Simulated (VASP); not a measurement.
# HfRh3 in VASP: notebook

HfRh3 is run at these levels: r2SCAN; tasks: single point.

All numbers are computed with VASP 6.6.1; they aren't measurements. Logs are shortened: lines on timing, memory, paths and dates and some standing lists are left out, and cuts for length are marked.

## 1. The cell of the first run

Symmetry: Pm-3m, No. 221, cubic system. The conventional cell has a = 3.911 Å, b = 3.911 Å, c = 3.911 Å, α = 90.00°, β = 90.00°, γ = 90.00°. Hf (site symmetry m-3m) has 12 Rh at 2.77 Å within 3.6 Å. Within 3.6 Å of Rh (site symmetry 4/mmm) lie 4 Hf at 2.77 Å and 8 Rh at 2.77 Å.

## 2. Single point, r2SCAN

POSCAR reads:

```
HfRh3
1.0
    3.9110000000      0.0000000000      0.0000000000
    0.0000000000      3.9110000000      0.0000000000
    0.0000000000      0.0000000000      3.9110000000
Hf Rh
1 3
Direct
    0.0000000000      0.0000000000      0.0000000000
    0.0000000000      0.5000000000      0.5000000000
    0.5000000000      0.0000000000      0.5000000000
    0.5000000000      0.5000000000      0.0000000000
```

INCAR.step1 reads:

```
SYSTEM = HfRh3
PREC = Accurate
ENCUT = 520
ISMEAR = 1
SIGMA = 0.1
LREAL = .False.
LASPH = .True.
NELM = 60
NBANDS = 36
GGA = PE
ALGO = Normal
EDIFF = 1E-4
LWAVE = .True.
LCHARG = .False.
```

INCAR.step2 reads:

```
SYSTEM = HfRh3
PREC = Accurate
ENCUT = 520
EDIFF = 1E-6
ISMEAR = 1
SIGMA = 0.1
LREAL = .False.
LASPH = .True.
NELM = 60
ALGO = Normal
ISIF = 2
LWAVE = .False.
LCHARG = .False.
METAGGA = R2SCAN
LMIXTAU = .True.
NBANDS = 36
ISTART = 1
```

KPOINTS reads:

```
Automatic mesh
0
Gamma
  6 6 6
  0 0 0
```

Potentials or basis: VASP PAW PBE potentials, release 64 (Hf_pv, Rh_pv).

Started as:

```console
$ cat potpaw_PBE.64/Hf_pv/POTCAR potpaw_PBE.64/Rh_pv/POTCAR > POTCAR
$ cp INCAR.step1 INCAR
$ mpirun -np 1 vasp_std > vasp.out
$ cp INCAR.step2 INCAR
$ mpirun -np 1 vasp_std > vasp.out
```

OUTCAR:

```text
SYSTEM = HfRh3
   PREC = Accurate
   ENCUT = 520
   EDIFF = 1E-6
   ISMEAR = 1
   LREAL = .False.
   LASPH = .True.
   NELM = 60
   ISIF = 2
   METAGGA = R2SCAN
   ISTART = 1

 ion  position               nearest neighbor table
   1  0.000  0.000  0.000-   2 2.77   3 2.77   4 2.77   2 2.77   3 2.77   2 2.77   4 2.77   2 2.77
                             3 2.77   4 2.77   3 2.77   4 2.77
   2  0.000  0.500  0.500-   1 2.77   3 2.77   4 2.77   1 2.77   4 2.77   1 2.77   3 2.77   1 2.77
                             3 2.77   4 2.77   4 2.77   3 2.77
   3  0.500  0.000  0.500-   1 2.77   2 2.77   4 2.77   1 2.77   4 2.77   2 2.77   4 2.77   4 2.77
                             1 2.77   2 2.77   1 2.77   2 2.77
   4  0.500  0.500  0.000-   1 2.77   2 2.77   3 2.77   2 2.77   3 2.77   1 2.77   3 2.77   3 2.77
                             1 2.77   2 2.77   2 2.77   1 2.77

  LATTYP: Found a simple cubic cell.
 ALAT       =     3.9110000000

  Lattice vectors:

 A1 = (   3.9110000000,   0.0000000000,   0.0000000000)
 A2 = (   0.0000000000,   3.9110000000,   0.0000000000)
 A3 = (   0.0000000000,   0.0000000000,   3.9110000000)

Analysis of symmetry for initial positions (statically):
=====================================================================
 Subroutine PRICEL returns:
 Original cell was already a primitive cell.

 Routine SETGRP: Setting up the symmetry group for a
 simple cubic supercell.

 Subroutine GETGRP returns: Found 48 space group operations
 (whereof 48 operations were pure point group operations)
 out of a pool of 48 trial point group operations.

The static configuration has the point symmetry O_h .

Analysis of symmetry for dynamics (positions and initial velocities):
=====================================================================
 Subroutine PRICEL returns:
 Original cell was already a primitive cell.

 Routine SETGRP: Setting up the symmetry group for a
 simple cubic supercell.

 Subroutine GETGRP returns: Found 48 space group operations
 (whereof 48 operations were pure point group operations)
 out of a pool of 48 trial point group operations.

The dynamic configuration has the point symmetry O_h .

 Subroutine INISYM returns: Found 48 space group operations
 (whereof 48 operations are pure point group operations),
 and found     1 'primitive' translations

----------------------------------------------------------------------------------------

                                     Primitive cell

  volume of cell :      59.8223

  direct lattice vectors                    reciprocal lattice vectors
     3.911000000  0.000000000  0.000000000     0.255689082  0.000000000  0.000000000
     0.000000000  3.911000000  0.000000000     0.000000000  0.255689082  0.000000000
     0.000000000  0.000000000  3.911000000     0.000000000  0.000000000  0.255689082

  length of vectors
     3.911000000  3.911000000  3.911000000     0.255689082  0.255689082  0.255689082

  position of ions in fractional coordinates (direct lattice)
     0.000000000  0.000000000  0.000000000
     0.000000000  0.500000000  0.500000000
     0.500000000  0.000000000  0.500000000
     0.500000000  0.500000000  0.000000000

  ion indices of the primitive-cell ions
   primitive index   ion index
                 1           1
                 2           2
                 3           3
                 4           4

----------------------------------------------------------------------------------------

 KPOINTS: Automatic mesh

Automatic generation of k-mesh.
 Grid dimensions read from file:
 generate k-points for:    6    6    6

 Generating k-lattice:

  Cartesian coordinates                     Fractional coordinates (reciprocal lattice)
     0.042614847  0.000000000  0.000000000     0.166666667  0.000000000  0.000000000
     0.000000000  0.042614847  0.000000000     0.000000000  0.166666667  0.000000000
     0.000000000  0.000000000  0.042614847     0.000000000  0.000000000  0.166666667

  Length of vectors
     0.042614847  0.042614847  0.042614847

  Shift w.r.t. Gamma in fractional coordinates (k-lattice)
     0.000000000  0.000000000  0.000000000

 Subroutine IBZKPT returns following result:
 ===========================================

 Found     20 irreducible k-points:

 Following reciprocal coordinates:
            Coordinates               Weight
  0.000000  0.000000  0.000000      1.000000
  0.166667  0.000000  0.000000      6.000000
  0.333333  0.000000  0.000000      6.000000
  0.500000  0.000000  0.000000      3.000000
  0.166667  0.166667  0.000000     12.000000
  0.333333  0.166667  0.000000     24.000000
[... 12 lines left out ...]
  0.500000  0.500000  0.333333      6.000000
  0.500000  0.500000  0.500000      1.000000
   k-points           NKPTS =     20   k-points in BZ     NKDIM =     20   number of bands    NBANDS=     36
   number of dos      NEDOS =    301   number of ions     NIONS =      4
   total plane-waves  NPLWV =  27000
   dimension x,y,z NGX =    30 NGY =   30 NGZ =   30
   dimension x,y,z NGXF=    60 NGYF=   60 NGZF=   60
   ions per type =               1   3
   NGX,Y,Z   is equivalent  to a cutoff of  12.75, 12.75, 12.75 a.u.
   NGXF,Y,Z  is equivalent  to a cutoff of  25.50, 25.50, 25.50 a.u.
 SYSTEM =  HfRh3
   PREC   = accura    normal or accurate (medium, high low for compatibility)
   ISTART =      1    job   : 0-new  1-cont  2-samecut
   ICHARG =      0    charge: 1-file 2-atom 10-const
   ISPIN  =      1    spin polarized calculation?
   LNONCOLLINEAR =      F non collinear calculations
   LSORBIT =      F    spin-orbit coupling
   LASPH  =      T    aspherical Exc in radial PAW
   ENCUT  =  520.0 eV  38.22 Ry    6.18 a.u.   7.27  7.27  7.27*2*pi/ulx,y,z
   NELM   =     60;   NELMIN=  2; NELMDL=  0     # of ELM steps
   EDIFF  = 0.1E-05   stopping-criterion for ELM
   LREAL  =      F    real-space projection
   EDIFFG = 0.1E-04   stopping-criterion for IOM
   NSW    =      0    number of steps for IOM
   IBRION =     -1    ionic relax: 0-MD 1-quasi-New 2-CG
   NFREE  =      0    steps in history (QN), initial steepest desc. (CG)
   ISIF   =      2    stress and relaxation
   ISYM   =      2    0-nonsym 1-usesym 2-fastsym
   POTIM  = 0.5000    time-step for ionic-motion
   TEBEG  =    0.0;   TEEND  =   0.0 temperature during run
   PSTRESS=    0.0 pullay stress
   NELECT =      55.0000    total number of electrons
   NUPDOWN=      -1.0000    fix difference up-down
   EMIN   =  10.00;   EMAX   =-10.00  energy-range for DOS
   EFERMI =   0.00;   METHOD = LEGACY
   ISMEAR =     1;   SIGMA  =   0.10  broadening in eV -4-tet -1-fermi 0-gaus
   EFERMI_NEDOS =   21; number of points for ismear=-14 and -15
   IALGO  =     38    algorithm
   IMIX   =      4    mixing-type and parameters
     AMIX     =   0.40;   BMIX     =  1.00
     AMIX_MAG =   1.60;   BMIX_MAG =  1.00
  volume/ion in A,a.u.               =      14.96       100.93
  Fermi-wavevector in a.u.,A,eV,Ry     =   1.591871  3.008200 34.477894  2.534054
  Thomas-Fermi vector in A             =   2.690344
   LORBIT       =      0    0 simple, 1 ext, 2 COOP (PROOUT), +10 PAW based schemes
   METAGGA = R2SCAN    functional components
   LHFCALC =     F    Hartree Fock is set to
   AEXX    =    0.0000 exact exchange contribution
   IVDW    =     0    specifies the selected vdW correction
   LEPSILON=     F    determine dielectric tensor
   LRPA    =     F    only Hartree local field effects (RPA)
 non-spin polarized calculation
 Methfessel and Paxton  Order N= 1 SIGMA  =   0.10
  energy-cutoff  :      520.00
  volume of cell :       59.82
 maximum number of plane-waves:      1640
 NGX is ok and might be reduce to    30
   NGX = 15   NGY = 15   NGZ = 15

 number of electron      55.0000001 magnetization

 Free energy of the ion-electron system (eV)
  ---------------------------------------------------
  ext. energy  EPLUGINS =         0.00000000
  ---------------------------------------------------
  free energy    TOTEN  =      -120.75788867 eV

  energy without entropy =     -120.75600025  energy(sigma->0) =     -120.75725919

 E-fermi :   9.6156     XC(G=0): -14.5666

 val. band max:        9.6029524857   @ k =   0.3333   0.3333   0.0000
 cond. band min:       9.6189901934   @ k =   0.5000   0.3333   0.3333
 fundamental gap:      0.0160377077
 Fermi energy:         9.6156324862

 k-point     1 :       0.0000    0.0000    0.0000
  band No.  band energies     occupation
      1     -38.1634      2.00000
      2     -38.1634      2.00000
      3     -38.1634      2.00000
      4     -37.9329      2.00000
      5     -37.9329      2.00000
      6     -37.9329      2.00000
[... 28 lines left out ...]
     35      15.8377      0.00000
     36      15.8377      0.00000

 k-point     2 :       0.1667    0.0000    0.0000
  band No.  band energies     occupation
      1     -38.1475      2.00000
      2     -38.1475      2.00000
      3     -38.1379      2.00000
      4     -37.9379      2.00000
      5     -37.9379      2.00000
      6     -37.9345      2.00000
[... 28 lines left out ...]
     35      16.5738      0.00000
     36      16.5738      0.00000

 k-point     3 :       0.3333    0.0000    0.0000
  band No.  band energies     occupation
      1     -38.1090      2.00000
      2     -38.1090      2.00000
      3     -38.0695      2.00000
      4     -37.9544      2.00000
      5     -37.9544      2.00000
      6     -37.9378      2.00000
[... 28 lines left out ...]
     35      18.4566      0.00000
     36      18.4566      0.00000

 k-point     4 :       0.5000    0.0000    0.0000
  band No.  band energies     occupation
      1     -38.0827      2.00000
      2     -38.0827      2.00000
      3     -38.0053      2.00000
      4     -37.9696      2.00000
      5     -37.9696      2.00000
      6     -37.9394      2.00000
[... 28 lines left out ...]
     35      20.0403      0.00000
     36      20.0403      0.00000

 k-point     5 :       0.1667    0.1667    0.0000
  band No.  band energies     occupation
      1     -38.1528      2.00000
      2     -38.1315      2.00000
      3     -38.0991      2.00000
      4     -37.9650      2.00000
      5     -37.9416      2.00000
      6     -37.9131      2.00000
[... 499 lines left out ...]
 k-point    18 :       0.5000    0.3333    0.3333
  band No.  band energies     occupation
      1     -38.2009      2.00000
      2     -38.1328      2.00000
      3     -38.1274      2.00000
      4     -38.1024      2.00000
      5     -37.8540      2.00000
      6     -37.8204      2.00000
[... 28 lines left out ...]
     35      15.3600      0.00000
     36      16.3933      0.00000

 k-point    19 :       0.5000    0.5000    0.3333
  band No.  band energies     occupation
      1     -38.2205      2.00000
      2     -38.1547      2.00000
      3     -38.1318      2.00000
      4     -38.1318      2.00000
      5     -37.8159      2.00000
      6     -37.8159      2.00000
[... 28 lines left out ...]
     35      14.6868      0.00000
     36      15.7833      0.00000

 k-point    20 :       0.5000    0.5000    0.5000
  band No.  band energies     occupation
      1     -38.2504      2.00000
      2     -38.1568      2.00000
      3     -38.1568      2.00000
      4     -38.1568      2.00000
      5     -37.7921      2.00000
      6     -37.7921      2.00000
[... 28 lines left out ...]
     35      15.1126      0.00000
     36      15.1126      0.00000

------------------------ aborting loop because EDIFF is reached ----------------------------------------

  FORCE on cell =-STRESS in cart. coord.  units (eV):
  Direction    XX          YY          ZZ          XY          YZ          ZX
  --------------------------------------------------------------------------------------
  -------------------------------------------------------------------------------------
  Total        0.1696478      0.1696478      0.1696478     -0.0000000     -0.0000000      0.0000000
  in kB        4.5435493      4.5435493      4.5435493     -0.0000000     -0.0000000      0.0000000
  external PRESSURE =       4.5435493 kB  Pullay stress =       0.0000000 kB

 VOLUME and BASIS-vectors are now :
 -----------------------------------------------------------------------------
  energy-cutoff  :      520.00
  volume of cell :       59.82
      direct lattice vectors                 reciprocal lattice vectors
     3.911000000  0.000000000  0.000000000     0.255689082  0.000000000  0.000000000
     0.000000000  3.911000000  0.000000000     0.000000000  0.255689082  0.000000000
     0.000000000  0.000000000  3.911000000     0.000000000  0.000000000  0.255689082

 POSITION                                       TOTAL-FORCE (eV/Angst)
 -----------------------------------------------------------------------------------
      0.00000      0.00000      0.00000         0.000000      0.000000      0.000000
      0.00000      1.95550      1.95550         0.000000      0.000000      0.000000
      1.95550      0.00000      1.95550         0.000000      0.000000      0.000000
      1.95550      1.95550      0.00000         0.000000      0.000000      0.000000
 -----------------------------------------------------------------------------------
    total drift:                                0.000000      0.000000     -0.000000

  FREE ENERGIE OF THE ION-ELECTRON SYSTEM (eV)
  ---------------------------------------------------
  free  energy   TOTEN  =      -120.7578886668 eV

  energy  without entropy=     -120.7560002510  energy(sigma->0) =     -120.75725919
```

Run time: 82 s. Hardware: 1 thread of Intel Xeon 6975P-C (Granite Rapids), shared host; peak memory 0.18 GiB.

Results:

```yaml
Free_energy: -120.7579 eV
Pressure: 0.5 GPa
Band_gap_on_the_k_mesh: zero (an odd number of electrons rules out a gap without spin polarisation)
```

Levels at points of the mesh, in eV from the Fermi level:
```
           k point  band 24  band 25  band 26  band 27  band 28  band 29  band 30  band 31
(0.00, 0.00, 0.00)    -0.34     0.66     1.20     1.20     1.20     3.82     3.82     3.82
(0.50, 0.00, 0.00)    -1.25    -1.18    -1.18    -1.09    -0.07     1.21     2.10     2.10
(0.50, 0.50, 0.00)    -1.68    -1.57    -1.57    -1.44    -1.04    -0.72     2.88     2.88
(0.50, 0.50, 0.50)    -1.77     0.77     0.77     0.77     1.03     1.39     1.39     1.39
```

Caveat: the PAW data sets were made with another functional, which shifts forces and pressure a little; spin-orbit coupling is left out, which moves the levels of the heavy elements.

## 3. Single point, r2SCAN

Changes to POSCAR since step 2:

```diff
@@ -10,3 +10,3 @@
     0.0000000000      0.5000000000      0.5000000000
-    0.5000000000      0.0000000000      0.5000000000
+    0.5000000000     -0.0127844541      0.5000000000
     0.5000000000      0.5000000000      0.0000000000
```

INCAR.step1 reads:

```
SYSTEM = HfRh3
  PREC = Accurate
  ENCUT = 520
  ISMEAR = 1
  SIGMA = 0.1
  LREAL = .FALSE.
  LASPH = .TRUE.
  NELM = 100
  NBANDS = 36
  GGA = PE
  ALGO = Normal
  EDIFF = 1E-4
  LWAVE = .TRUE.
  LCHARG = .FALSE.
```

INCAR.step2 reads:

```
SYSTEM = HfRh3
  PREC = Accurate
  ENCUT = 520
  EDIFF = 1E-7
  ISMEAR = 1
  SIGMA = 0.1
  LREAL = .FALSE.
  LASPH = .TRUE.
  NELM = 100
  ALGO = Normal
  ISIF = 2
  LWAVE = .FALSE.
  LCHARG = .FALSE.
  METAGGA = R2SCAN
  LMIXTAU = .TRUE.
  NBANDS = 36
  ISTART = 1
```

KPOINTS reads:

```
Automatic mesh
0
G
  6 6 6
  0 0 0
```

Potentials or basis: VASP PAW PBE potentials, release 64 (Hf_pv, Rh_pv).

Started as:

```console
$ cat potpaw_PBE.64/Hf_pv/POTCAR potpaw_PBE.64/Rh_pv/POTCAR > POTCAR
$ cp INCAR.step1 INCAR
$ mpirun -np 1 vasp_std > vasp.out
$ cp INCAR.step2 INCAR
$ mpirun -np 1 vasp_std > vasp.out
```

Wall time 2.6 min (1 thread of Intel Xeon 6975P-C (Granite Rapids), shared host); peak memory 0.21 GiB.

Results (log left out):

```yaml
Free_energy: -120.7465 eV
Pressure: 0.6 GPa
Largest_force: 0.455 eV/Å
Band_gap_on_the_k_mesh: zero (an odd number of electrons rules out a gap without spin polarisation)
```

Forces in eV/Å, atoms in the order of the input:
```
Hf   0.000  0.009  0.000
Rh   0.000 -0.232  0.000
Rh   0.000  0.455  0.000
Rh   0.000 -0.232  0.000
```

Levels at points of the mesh, in eV from the Fermi level:
| k point | band 24 | band 25 | band 26 | band 27 | band 28 | band 29 | band 30 | band 31 | band 32 | band 33 |
| --- | --- | --- | --- | --- | --- | --- | --- | --- | --- | --- |
| (0.00, 0.00, 0.00) | -0.34 | 0.66 | 1.19 | 1.19 | 1.20 | 3.81 | 3.82 | 3.82 | 4.40 | 4.43 |
| (0.50, 0.00, 0.00) | -1.32 | -1.18 | -1.12 | -1.08 | -0.09 | 1.18 | 2.10 | 2.11 | 3.32 | 3.54 |
| (0.00, 0.50, 0.00) | -1.19 | -1.19 | -1.19 | -1.09 | -0.08 | 1.20 | 2.09 | 2.09 | 3.31 | 3.54 |
| (0.50, 0.50, 0.00) | -1.68 | -1.58 | -1.56 | -1.44 | -1.04 | -0.73 | 2.88 | 2.89 | 3.28 | 3.29 |
| (0.50, 0.00, 0.50) | -1.71 | -1.57 | -1.57 | -1.44 | -1.04 | -0.70 | 2.87 | 2.87 | 3.29 | 3.29 |
| (0.50, 0.50, 0.50) | -1.77 | 0.75 | 0.75 | 0.77 | 1.02 | 1.39 | 1.39 | 1.39 | 3.72 | 3.73 |

Caveat: the PAW data sets were made with another functional, which shifts forces and pressure a little; spin-orbit coupling is left out, which moves the levels of the heavy elements.

(Part 1 of 2 ends here.)

The gap in the log of VASP goes by the Fermi energy; the results here count the filled bands.